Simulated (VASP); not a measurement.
# MoPbO4 (Wulfenite): cell size against the level of theory, part 3 of 4

Aim: relax MoPbO4 (Wulfenite) at several levels and hold each cell against experiment. The start is a cell from a database of measured crystal structures.

VASP 6.6.1, plane waves and PAW; the level of theory is named at each step.

So far. Step 2 (Relaxation with LDA): It ends with a largest force of 0.010 eV/Å and a pressure of 0.00 GPa. The volume lies -5.4 % from that of the database's start, which holds the thermal and zero-point expansion of its experiment. LDA is known to overbind. The conventional cell has a = 5.381 and c = 11.666 Å. Step 3 (Relaxation with PBEsol): It ends at 14.70 Å³/atom, -1.2 % from the start, with -0.07 GPa left. The conventional cell has a = 5.432 and c = 11.955 Å.

## Step 4: Relaxation with r2SCAN

This step: r2SCAN; plane waves and PAW (Mo_sv, Pb_d, O) (VASP 6.6.1).

r2SCAN adds the kinetic-energy density, costs more than a GGA and is run with LASPH.

File INCAR:

```
SYSTEM = MoPbO4
PREC = Accurate
ENCUT = 560
EDIFF = 1E-06
NELM = 100
ISMEAR = -1
SIGMA = 0.05
LREAL = .FALSE.
ALGO = Normal
METAGGA = R2SCAN
LASPH = .TRUE.
NBANDS = 64
LORBIT = 11
LWAVE = .FALSE.
LCHARG = .FALSE.
KPAR = 8
IBRION = 2
NSW = 60
ISIF = 3
EDIFFG = -0.01
```

File POSCAR:

```
MoPbO4
1.0
   -5.4312000000      0.0000000000      0.0000000000
    0.0000000000      5.4312000000      0.0000000000
    2.7156000000     -2.7156000000     -6.0532500000
Mo Pb O
2 2 8
Direct
    0.2500000000      0.7500000000      0.5000000000
    0.5000000000      0.5000000000      0.0000000000
    0.7500000000      0.2500000000      0.5000000000
    0.0000000000      0.0000000000      0.0000000000
    0.0959000000      0.6945000000      0.6622000000
    0.4445000000      0.8163000000      0.1622000000
    0.5663000000      0.9677000000      0.6622000000
    0.7177000000      0.3459000000      0.1622000000
    0.6541000000      0.5555000000      0.8378000000
    0.3055000000      0.4337000000      0.3378000000
    0.1837000000      0.2823000000      0.8378000000
    0.0323000000      0.9041000000      0.3378000000
```

File KPOINTS:

```
Automatic mesh
0
Gamma
4 4 4
0 0 0
```

The projector-augmented-wave data sets are Mo_sv, Pb_d and O (PBE family, release 64).

Launch:

```
> mpirun -np 8 vasp_std
```

Log:

```text
[banner, memory and clock lines left out]
running    8 mpi-ranks, on    1 nodes
[...]
[... a notice as in an earlier step ...]

 [... a notice as in an earlier step ...]

 LDA part: xc-table for (None), standard interpolation
 POSCAR, INCAR and KPOINTS ok, starting setup
[...]
entering main loop
       N       E                     dE             d eps       ncg     rms          rms(c)
DAV:   1     0.139336855455E+04    0.13934E+04   -0.56763E+04  1792   0.193E+03
DAV:   2    -0.488495774784E+02   -0.14422E+04   -0.13748E+04  1992   0.563E+02
DAV:   3    -0.279449561240E+03   -0.23060E+03   -0.22346E+03  2288   0.235E+02
DAV:   4    -0.292374117268E+03   -0.12925E+02   -0.12849E+02  2424   0.602E+01
[...]
DAV:  12    -0.236360594158E+03   -0.18976E-04   -0.59331E-04  2368   0.148E-01    0.705E-02
DAV:  13    -0.236360569396E+03    0.24762E-04   -0.78396E-05  2576   0.532E-02    0.133E-02
DAV:  14    -0.236360570040E+03   -0.64481E-06   -0.93014E-06  2160   0.154E-02
   1 F= -.23636057E+03 E0= -.23636057E+03  d E =-.236361E+03
[... from here on, the cycles between the ionic steps are left out ...]
   2 F= -.23632180E+03 E0= -.23632180E+03  d E =0.387744E-01
   3 F= -.23636707E+03 E0= -.23636707E+03  d E =-.650015E-02
   4 F= -.23636707E+03 E0= -.23636707E+03  d E =-.649913E-02
   5 F= -.23636794E+03 E0= -.23636794E+03  d E =-.874829E-03
   6 F= -.23636860E+03 E0= -.23636860E+03  d E =-.153071E-02
   7 F= -.23636863E+03 E0= -.23636863E+03  d E =-.155614E-02
   8 F= -.23636909E+03 E0= -.23636909E+03  d E =-.463335E-03
   9 F= -.23636961E+03 E0= -.23636961E+03  d E =-.987559E-03
  10 F= -.23636972E+03 E0= -.23636972E+03  d E =-.106515E-03
  11 F= -.23636998E+03 E0= -.23636998E+03  d E =-.362789E-03
  12 F= -.23637025E+03 E0= -.23637025E+03  d E =-.638250E-03
  13 F= -.23637027E+03 E0= -.23637027E+03  d E =-.654120E-03
  14 F= -.23637026E+03 E0= -.23637026E+03  d E =-.651161E-03
  15 F= -.23637027E+03 E0= -.23637027E+03  d E =-.654679E-03
  16 F= -.23637027E+03 E0= -.23637027E+03  d E =-.655293E-03
  17 F= -.23637029E+03 E0= -.23637029E+03  d E =-.262598E-04
  18 F= -.23637036E+03 E0= -.23637036E+03  d E =-.929339E-04
  19 F= -.23637044E+03 E0= -.23637044E+03  d E =-.176589E-03
[...]
reached required accuracy - stopping structural energy minimisation
```

Wall time 23 min (8 MPI ranks of AMD EPYC 7R43, shared host); peak memory 3.3 GiB; 3 h of CPU time.

From OUTCAR (step 4):

```text
  Total        0.0028043      0.0028043      0.0836784      0.0000006      0.0000000      0.0000000
  in kB        0.0250375      0.0250375      0.7470959      0.0000058      0.0000000      0.0000000
  external PRESSURE =       0.2657236 kB  Pullay stress =       0.0000000 kB

 POSITION                                       TOTAL-FORCE (eV/Angst)
 -----------------------------------------------------------------------------------
      0.00000      2.73004     -3.00968         0.000000      0.000000      0.000000
      0.00000      0.00000     -6.01936         0.000000      0.000000      0.000000
     -2.73004      0.00000     -3.00968         0.000000      0.000000      0.000000
      2.73004     -2.73004     -6.01936         0.000000      0.000000      0.000000
      1.27463      1.97079     -3.99247        -0.000039     -0.005502     -0.001600
     -1.97079      4.00467     -0.98279         0.005502     -0.000039     -0.001600
     -1.27463      3.48928     -3.99247         0.000039      0.005502     -0.001600
     -3.48928      1.45541     -0.98279        -0.005502      0.000039     -0.001600
     -1.27463      0.75925     -5.03656         0.000039      0.005502      0.001600
     -0.75925      1.45541     -2.02688        -0.005502      0.000039      0.001600
      1.27463     -0.75925     -5.03656        -0.000039     -0.005502      0.001600
      0.75925      4.00467     -2.02688         0.005502     -0.000039      0.001600
 -----------------------------------------------------------------------------------
    total drift:                               -0.000000      0.000000      0.000000

  FREE ENERGIE OF THE ION-ELECTRON SYSTEM (eV)
  ---------------------------------------------------
  free  energy   TOTEN  =      -236.3704447547 eV

  energy  without entropy=     -236.3704447546  energy(sigma->0) =     -236.37044475

[... 2 parts as in an earlier step ...]

[... 2 further parts left out ...]
[key lines of the parts left out:]
E-fermi :   4.4538
```

Relaxation path:

| step | energy less that of the first step (eV) | largest force (eV/Å) | pressure (GPa) | volume (Å³) |
| --- | --- | --- | --- | --- |
| 1 | 0.0000 | 0.2215 | 1.37 | 178.56 |
| 2 | 0.0388 | 0.6598 | -3.22 | 181.87 |
| 3 | -0.0065 | 0.0418 | 0.06 | 179.46 |
| 4 | -0.0065 | 0.0380 | 0.08 | 179.44 |
| 5 | -0.0074 | 0.0276 | 0.04 | 179.65 |
| 6 | -0.0080 | 0.0289 | -0.04 | 179.98 |
| 7 | -0.0081 | 0.0321 | -0.06 | 180.06 |
| 8 | -0.0085 | 0.0238 | -0.13 | 180.00 |
| 9 | -0.0090 | 0.0619 | -0.31 | 179.84 |
| 10 | -0.0091 | 0.0579 | -0.29 | 179.80 |
| 11 | -0.0094 | 0.0447 | -0.23 | 179.68 |
| 12 | -0.0097 | 0.0208 | -0.02 | 179.43 |
| 13 | -0.0097 | 0.0148 | 0.02 | 179.36 |
| 14 | -0.0097 | 0.0112 | 0.05 | 179.32 |
| 15 | -0.0097 | 0.0134 | 0.05 | 179.34 |
| 16 | -0.0097 | 0.0146 | 0.05 | 179.35 |
| 17 | -0.0097 | 0.0118 | 0.05 | 179.36 |
| 18 | -0.0098 | 0.0089 | 0.04 | 179.39 |
| 19 | -0.0099 | 0.0057 | 0.03 | 179.45 |

| conventional cell, symmetrised | before | after | change |
| --- | --- | --- | --- |
| a (Å) | 5.431 | 5.460 | +0.5 % |
| b (Å) | 5.431 | 5.460 | +0.5 % |
| c (Å) | 12.107 | 12.039 | -0.6 % |
| volume (Å³/atom) | 14.88 | 14.95 | +0.5 % |

The atoms that moved most (Å, as changes of fractional coordinates times the final cell):

| atom | dx | dy | dz | length |
| --- | --- | --- | --- | --- |
| O9 | 0.010 | 0.013 | 0.006 | 0.018 |
| O12 | 0.013 | -0.010 | 0.006 | 0.018 |
| O11 | -0.010 | -0.013 | 0.006 | 0.018 |
| O5 | -0.010 | -0.013 | -0.006 | 0.018 |
| O8 | -0.013 | 0.010 | -0.006 | 0.018 |
| O7 | 0.010 | 0.013 | -0.006 | 0.018 |
| O10 | -0.013 | 0.010 | 0.006 | 0.018 |
| O6 | 0.013 | -0.010 | -0.006 | 0.018 |

The relaxed structure:

```cif
data_structure
_symmetry_space_group_name_H-M 'P 1'
_symmetry_Int_Tables_number 1
_cell_length_a 5.4601
_cell_length_b 5.4601
_cell_length_c 7.1511
_cell_angle_alpha 112.443
_cell_angle_beta 112.443
_cell_angle_gamma 90.000
_cell_volume 179.45
loop_
_atom_site_label
_atom_site_type_symbol
_atom_site_fract_x
_atom_site_fract_y
_atom_site_fract_z
_atom_site_occupancy
Mo1 Mo 0.25000 0.75000 0.50000 1
Mo2 Mo 0.50000 0.50000 0.00000 1
Pb3 Pb 0.75000 0.25000 0.50000 1
Pb4 Pb 0.00000 0.00000 0.00000 1
O5 O 0.09819 0.69258 0.66327 1
O6 O 0.44258 0.81508 0.16327 1
O7 O 0.56508 0.97069 0.66327 1
O8 O 0.72069 0.34819 0.16327 1
O9 O 0.65181 0.55742 0.83673 1
O10 O 0.30742 0.43492 0.33673 1
O11 O 0.18492 0.27931 0.83673 1
O12 O 0.02931 0.90181 0.33673 1
```

It ends at 14.95 Å³/atom, +0.5 % from the start, with 0.03 GPa left. The conventional cell has a = 5.460 and c = 12.039 Å.

## Step 5: Relaxation with r2SCAN + rVV10

This step: r2SCAN with rVV10; plane waves and PAW (Mo_sv, Pb_d, O) (VASP 6.6.1).

LUSE_VDW switches on a nonlocal correlation term for dispersion.

INCAR: that of step 4 with these lines changed.

```diff
@@ -10,2 +10,6 @@
 METAGGA = R2SCAN
+LUSE_VDW = .TRUE.
+IVDW_NL = 2
+BPARAM = 11.95
+CPARAM = 0.0093
 LASPH = .TRUE.
```

POSCAR is that of step 4.

KPOINTS is that of step 4.

Launch:

```
> mpirun -np 8 vasp_std
```

Log:

```text
[banner, memory and clock lines left out]
running    8 mpi-ranks, on    1 nodes
[...]
[... a notice as in an earlier step ...]

|                                                                             |
|               ----> ADVICE to this user running VASP <----                  |
|                                                                             |
|     You have switched on vdW-DFT.                                           |
|     This routine was written and supplied by Jiri Klimes. We recommend      |
|     that you carefully read and cite the following publications:            |
|       J. Klimes, D.R. Bowler, A. Michelides                                 |
|          J. Phys.: Cond Matt. 22 022201 (2010)                              |
|       J. Klimes, D.R. Bowler, A. Michelides                                 |
|          Phys. Rev. B. 83, 195131 (2011)                                    |
|     and references therein.                                                 |
[...]
Total rVV10 correction in eV:      2.8837874   106.7971116
Total rVV10 correction in eV:      2.8837874   106.7971116
   1 F= -.23347247E+03 E0= -.23347247E+03  d E =-.233472E+03
[... from here on, the cycles between the ionic steps are left out ...]
   2 F= -.23346171E+03 E0= -.23346171E+03  d E =0.107582E-01
   3 F= -.23347808E+03 E0= -.23347808E+03  d E =-.560884E-02
   4 F= -.23348345E+03 E0= -.23348345E+03  d E =-.537499E-02
   5 F= -.23348394E+03 E0= -.23348394E+03  d E =-.586090E-02
   6 F= -.23348394E+03 E0= -.23348394E+03  d E =-.586379E-02
   7 F= -.23348393E+03 E0= -.23348393E+03  d E =-.585529E-02
   8 F= -.23348394E+03 E0= -.23348394E+03  d E =-.586289E-02
   9 F= -.23348491E+03 E0= -.23348491E+03  d E =-.967836E-03
  10 F= -.23348726E+03 E0= -.23348726E+03  d E =-.331507E-02
  11 F= -.23348943E+03 E0= -.23348943E+03  d E =-.548770E-02
  12 F= -.23348879E+03 E0= -.23348879E+03  d E =0.639791E-03
  13 F= -.23348970E+03 E0= -.23348970E+03  d E =-.270046E-03
  14 F= -.23348970E+03 E0= -.23348970E+03  d E =-.269074E-03
  15 F= -.23348984E+03 E0= -.23348984E+03  d E =-.142351E-03
 trial-energy change:   -0.000142  1 .order   -0.000142   -0.000197   -0.000086
 step:   1.4995(harm=  1.4995)  dis= 0.00172  next Energy=  -233.489874 (dE=-0.174E-03)
 reached required accuracy - stopping structural energy minimisation
```

Elapsed: 36 min, on 8 MPI ranks; peak memory 6.1 GiB; 4.8 h of CPU time.

Parts of OUTCAR (step 5):

```text
  Total        0.0050929      0.0050929      0.0930216      0.0000006      0.0000000      0.0000000
  in kB        0.0462403      0.0462403      0.8445759      0.0000051      0.0000000      0.0000000
  external PRESSURE =       0.3123522 kB  Pullay stress =       0.0000000 kB

 POSITION                                       TOTAL-FORCE (eV/Angst)
 -----------------------------------------------------------------------------------
      0.00000      2.71779     -2.98631        -0.000000      0.000000      0.000000
     -2.71779      2.71779     -0.00000         0.000000      0.000000      0.000000
     -2.71779      0.00000     -2.98631        -0.000000      0.000000      0.000000
     -0.00000     -0.00000     -0.00000         0.000000      0.000000      0.000000
      1.26835      1.94952     -3.96993         0.001534     -0.009063     -0.003238
     -1.94952      3.98614     -0.98362         0.009063      0.001534     -0.003238
     -1.26835      3.48605     -3.96993        -0.001534      0.009063     -0.003238
     -3.48605      1.44943     -0.98362        -0.009063     -0.001534     -0.003238
     -1.26835      0.76826     -4.98900        -0.001534      0.009063      0.003238
     -0.76826      1.44943     -2.00269        -0.009063     -0.001534      0.003238
      1.26835     -0.76826     -4.98900         0.001534     -0.009063      0.003238
      0.76826      3.98614     -2.00269         0.009063      0.001534      0.003238
 -----------------------------------------------------------------------------------
    total drift:                               -0.000000      0.000000      0.000000

  FREE ENERGIE OF THE ION-ELECTRON SYSTEM (eV)
  ---------------------------------------------------
  free  energy   TOTEN  =      -233.4898416284 eV

  energy  without entropy=     -233.4898416284  energy(sigma->0) =     -233.48984163

[... 2 parts as in an earlier step ...]

[... 2 further parts left out ...]
[key lines of the parts left out:]
E-fermi :   4.6678
```

Step by step:

| step | energy less that of the first step (eV) | largest force (eV/Å) | pressure (GPa) | volume (Å³) |
| --- | --- | --- | --- | --- |
| 1 | 0.0000 | 0.2731 | 0.26 | 178.56 |
| 2 | 0.0108 | 0.4030 | -2.42 | 179.19 |
| 3 | -0.0056 | 0.0369 | -0.76 | 178.79 |
| 4 | -0.0110 | 0.0423 | -0.16 | 177.38 |
| 5 | -0.0115 | 0.0476 | 0.04 | 176.86 |
| 6 | -0.0115 | 0.0478 | 0.03 | 176.82 |
| 7 | -0.0115 | 0.0490 | 0.08 | 176.73 |
| 8 | -0.0115 | 0.0483 | 0.08 | 176.77 |
| 9 | -0.0124 | 0.0462 | 0.05 | 176.74 |
| 10 | -0.0148 | 0.0421 | -0.01 | 176.67 |
| 11 | -0.0170 | 0.0497 | -0.16 | 176.51 |
| 12 | -0.0163 | 0.0995 | 0.53 | 176.11 |
| 13 | -0.0172 | 0.0116 | 0.09 | 176.37 |
| 14 | -0.0172 | 0.0117 | 0.08 | 176.37 |
| 15 | -0.0174 | 0.0097 | 0.03 | 176.46 |

| conventional cell, symmetrised | before | after | change |
| --- | --- | --- | --- |
| a (Å) | 5.431 | 5.436 | +0.1 % |
| b (Å) | 5.431 | 5.436 | +0.1 % |
| c (Å) | 12.107 | 11.945 | -1.3 % |
| volume (Å³/atom) | 14.88 | 14.71 | -1.2 % |

The atoms that moved most (Å, as changes of fractional coordinates times the final cell):

| atom | dx | dy | dz | length |
| --- | --- | --- | --- | --- |
| O12 | 0.026 | -0.010 | 0.015 | 0.031 |
| O8 | -0.026 | 0.010 | -0.015 | 0.031 |
| O11 | -0.010 | -0.026 | 0.015 | 0.031 |
| O7 | 0.010 | 0.026 | -0.015 | 0.031 |
| O5 | -0.010 | -0.026 | -0.015 | 0.031 |
| O9 | 0.010 | 0.026 | 0.015 | 0.031 |
| O10 | -0.026 | 0.010 | 0.015 | 0.031 |
| O6 | 0.026 | -0.010 | -0.015 | 0.031 |

The relaxed structure:

```cif
data_structure
_symmetry_space_group_name_H-M 'P 1'
_symmetry_Int_Tables_number 1
_cell_length_a 5.4356
_cell_length_b 5.4356
_cell_length_c 7.1025
_cell_angle_alpha 112.498
_cell_angle_beta 112.498
_cell_angle_gamma 90.000
_cell_volume 176.46
loop_
_atom_site_label
_atom_site_type_symbol
_atom_site_fract_x
_atom_site_fract_y
_atom_site_fract_z
_atom_site_occupancy
Mo1 Mo 0.25000 0.75000 0.50000 1
Mo2 Mo 0.50000 0.50000 0.00000 1
Pb3 Pb 0.75000 0.25000 0.50000 1
Pb4 Pb 0.00000 0.00000 0.00000 1
O5 O 0.09900 0.69100 0.66469 1
O6 O 0.44100 0.81569 0.16469 1
O7 O 0.56569 0.97368 0.66469 1
O8 O 0.72368 0.34900 0.16469 1
O9 O 0.65100 0.55900 0.83531 1
O10 O 0.30900 0.43431 0.33531 1
O11 O 0.18431 0.27632 0.83531 1
O12 O 0.02632 0.90100 0.33531 1
```

It ends at 14.71 Å³/atom, -1.2 % from the start, with 0.03 GPa left. The conventional cell has a = 5.436 and c = 11.945 Å. Against plain r2SCAN, the dispersion term moves a by -0.4 % and c by -0.8 %.

## Step 6: Relaxation with BLYP + D3(BJ)

This step: BLYP with D3(BJ); plane waves and PAW (Mo_sv, Pb_d, O) (VASP 6.6.1).

BLYP comes from molecular chemistry and underbinds dense solids. A dispersion term adds the long-range attraction that semilocal functionals lack. D3 with Becke-Johnson damping keeps a finite attraction at short range.

File INCAR:

```
SYSTEM = MoPbO4
PREC = Accurate
ENCUT = 560
EDIFF = 1E-06
NELM = 100
ISMEAR = -1
SIGMA = 0.05
LREAL = .FALSE.
ALGO = Normal
GGA = B5
ALDAX = 1
AGGAX = 1
AGGAC = 1
ALDAC = 0
IVDW = 12
VDW_S6 = 1
VDW_S8 = 2.6996
VDW_A1 = 0.4298
VDW_A2 = 4.2359
NBANDS = 64
LASPH = .TRUE.
LORBIT = 11
LWAVE = .FALSE.
LCHARG = .FALSE.
KPAR = 8
IBRION = 2
NSW = 60
ISIF = 3
EDIFFG = -0.01
```

POSCAR is that of step 5.

KPOINTS is that of step 5.

Launch:

```
> mpirun -np 8 vasp_std
```

Log:

```text
[banner, memory and clock lines left out]
running    8 mpi-ranks, on    1 nodes
[...]
[... a notice as in an earlier step ...]

 [... a notice as in an earlier step ...]

 LDA part: xc-table for (Slater(with rela. corr.)+VWN5), standard interpolation
 POSCAR, INCAR and KPOINTS ok, starting setup
[...]
entering main loop
       N       E                     dE             d eps       ncg     rms          rms(c)
DAV:   1     0.155228170328E+04    0.15523E+04   -0.55924E+04  1792   0.189E+03
DAV:   2     0.131903669598E+03   -0.14204E+04   -0.13524E+04  2000   0.553E+02
DAV:   3    -0.971176948398E+02   -0.22902E+03   -0.22199E+03  2248   0.232E+02
DAV:   4    -0.110568741397E+03   -0.13451E+02   -0.13371E+02  2400   0.605E+01
[...]
DAV:  13    -0.863749690276E+02    0.31006E-05   -0.10073E-04  2304   0.591E-02    0.199E-02
DAV:  14    -0.863749693647E+02   -0.33703E-06   -0.38174E-05  2576   0.427E-02    0.886E-03
DAV:  15    -0.863749685639E+02    0.80075E-06   -0.38348E-06  1776   0.137E-02
   1 F= -.92282576E+02 E0= -.92282576E+02  d E =-.922826E+02
[... from here on, the cycles between the ionic steps are left out ...]
   2 F= -.91863722E+02 E0= -.91863722E+02  d E =0.418854E+00
   3 F= -.92367345E+02 E0= -.92367345E+02  d E =-.847690E-01
   4 F= -.92367405E+02 E0= -.92367405E+02  d E =-.848292E-01
   5 F= -.92367379E+02 E0= -.92367379E+02  d E =-.848034E-01
   6 F= -.92369597E+02 E0= -.92369597E+02  d E =-.221815E-02
   7 F= -.92370426E+02 E0= -.92370426E+02  d E =-.304693E-02
   8 F= -.92370628E+02 E0= -.92370628E+02  d E =-.324851E-02
   9 F= -.92370768E+02 E0= -.92370768E+02  d E =-.338851E-02
  10 F= -.92370772E+02 E0= -.92370772E+02  d E =-.339263E-02
  11 F= -.92370850E+02 E0= -.92370850E+02  d E =-.780485E-04
  12 F= -.92370883E+02 E0= -.92370883E+02  d E =-.111050E-03
  13 F= -.92371005E+02 E0= -.92371005E+02  d E =-.122431E-03
  14 F= -.92371325E+02 E0= -.92371325E+02  d E =-.442077E-03
  15 F= -.92371750E+02 E0= -.92371750E+02  d E =-.866703E-03
  16 F= -.92371703E+02 E0= -.92371703E+02  d E =-.820336E-03
  17 F= -.92371878E+02 E0= -.92371878E+02  d E =-.994966E-03
  18 F= -.92371730E+02 E0= -.92371730E+02  d E =0.147965E-03
  19 F= -.92371930E+02 E0= -.92371930E+02  d E =-.518776E-04
[...]
reached required accuracy - stopping structural energy minimisation
```

Run time: 14 min. Hardware: 8 MPI ranks; peak memory 3.6 GiB.

OUTCAR, selected parts (step 6):

```text
 Edisp (eV)   -5.78457

 Edisp (eV)   -5.78154

  Total       0.05099     0.05099     0.08143    -0.00000     0.00000     0.00000
  in kB       0.44734     0.44734     0.71438    -0.00000     0.00000     0.00000
  external pressure =        0.54 kB  Pullay stress =        0.00 kB

 POSITION                                       TOTAL-FORCE (eV/Angst)
 -----------------------------------------------------------------------------------
     -0.00000      2.74015     -3.04020         0.000000      0.000000      0.000000
     -2.74015      2.74015      0.00000         0.000000      0.000000      0.000000
     -2.74015     -0.00000     -3.04020         0.000000      0.000000      0.000000
     -0.00000      0.00000     -0.00000         0.000000      0.000000      0.000000
      1.28687      1.97441     -4.03072        -0.005729     -0.000657     -0.005236
     -1.97441      4.02702     -0.99052         0.000657     -0.005729     -0.005236
     -1.28687      3.50588     -4.03072         0.005729      0.000657     -0.005236
     -3.50588      1.45328     -0.99052        -0.000657      0.005729     -0.005236
     -1.28687      0.76574     -5.08988         0.005729      0.000657      0.005236
     -0.76574      1.45328     -2.04968        -0.000657      0.005729      0.005236
      1.28687     -0.76574     -5.08988        -0.005729     -0.000657      0.005236
      0.76574      4.02702     -2.04968         0.000657     -0.005729      0.005236
 -----------------------------------------------------------------------------------
    total drift:                               -0.000000      0.000000      0.000000

  FREE ENERGIE OF THE ION-ELECTRON SYSTEM (eV)
  ---------------------------------------------------
  free  energy   TOTEN  =       -92.3719297394 eV

  energy  without entropy=      -92.3719297394  energy(sigma->0) =      -92.37192974

[... 2 parts as in an earlier step ...]

[... 2 further parts left out ...]
[key lines of the parts left out:]
E-fermi :   5.0024
```

It ends at 15.22 Å³/atom, +2.3 % from the start, with 0.05 GPa left. The conventional cell has a = 5.480 and c = 12.161 Å.

[end of part 3 of 4]

[Lines on the potential files, build, host, timing and source positions are cut from VASP's logs without a mark.]

[Logs are printed without paths, hosts, clocks, repeated set-up lines and the standing remarks that a program may print on its own settings, such as how far it seeks lower states.]

[Hosts, paths, dates, database ids (printed as entryN), source tags and the programs' standing remarks are cut or masked in the printed files.]

[A measured line is paired with the nearest computed mode of its activity, which favours agreement.]

[In band tables of VASP the shares of atoms and orbitals are scaled to a sum of 1 inside the atoms' spheres.]
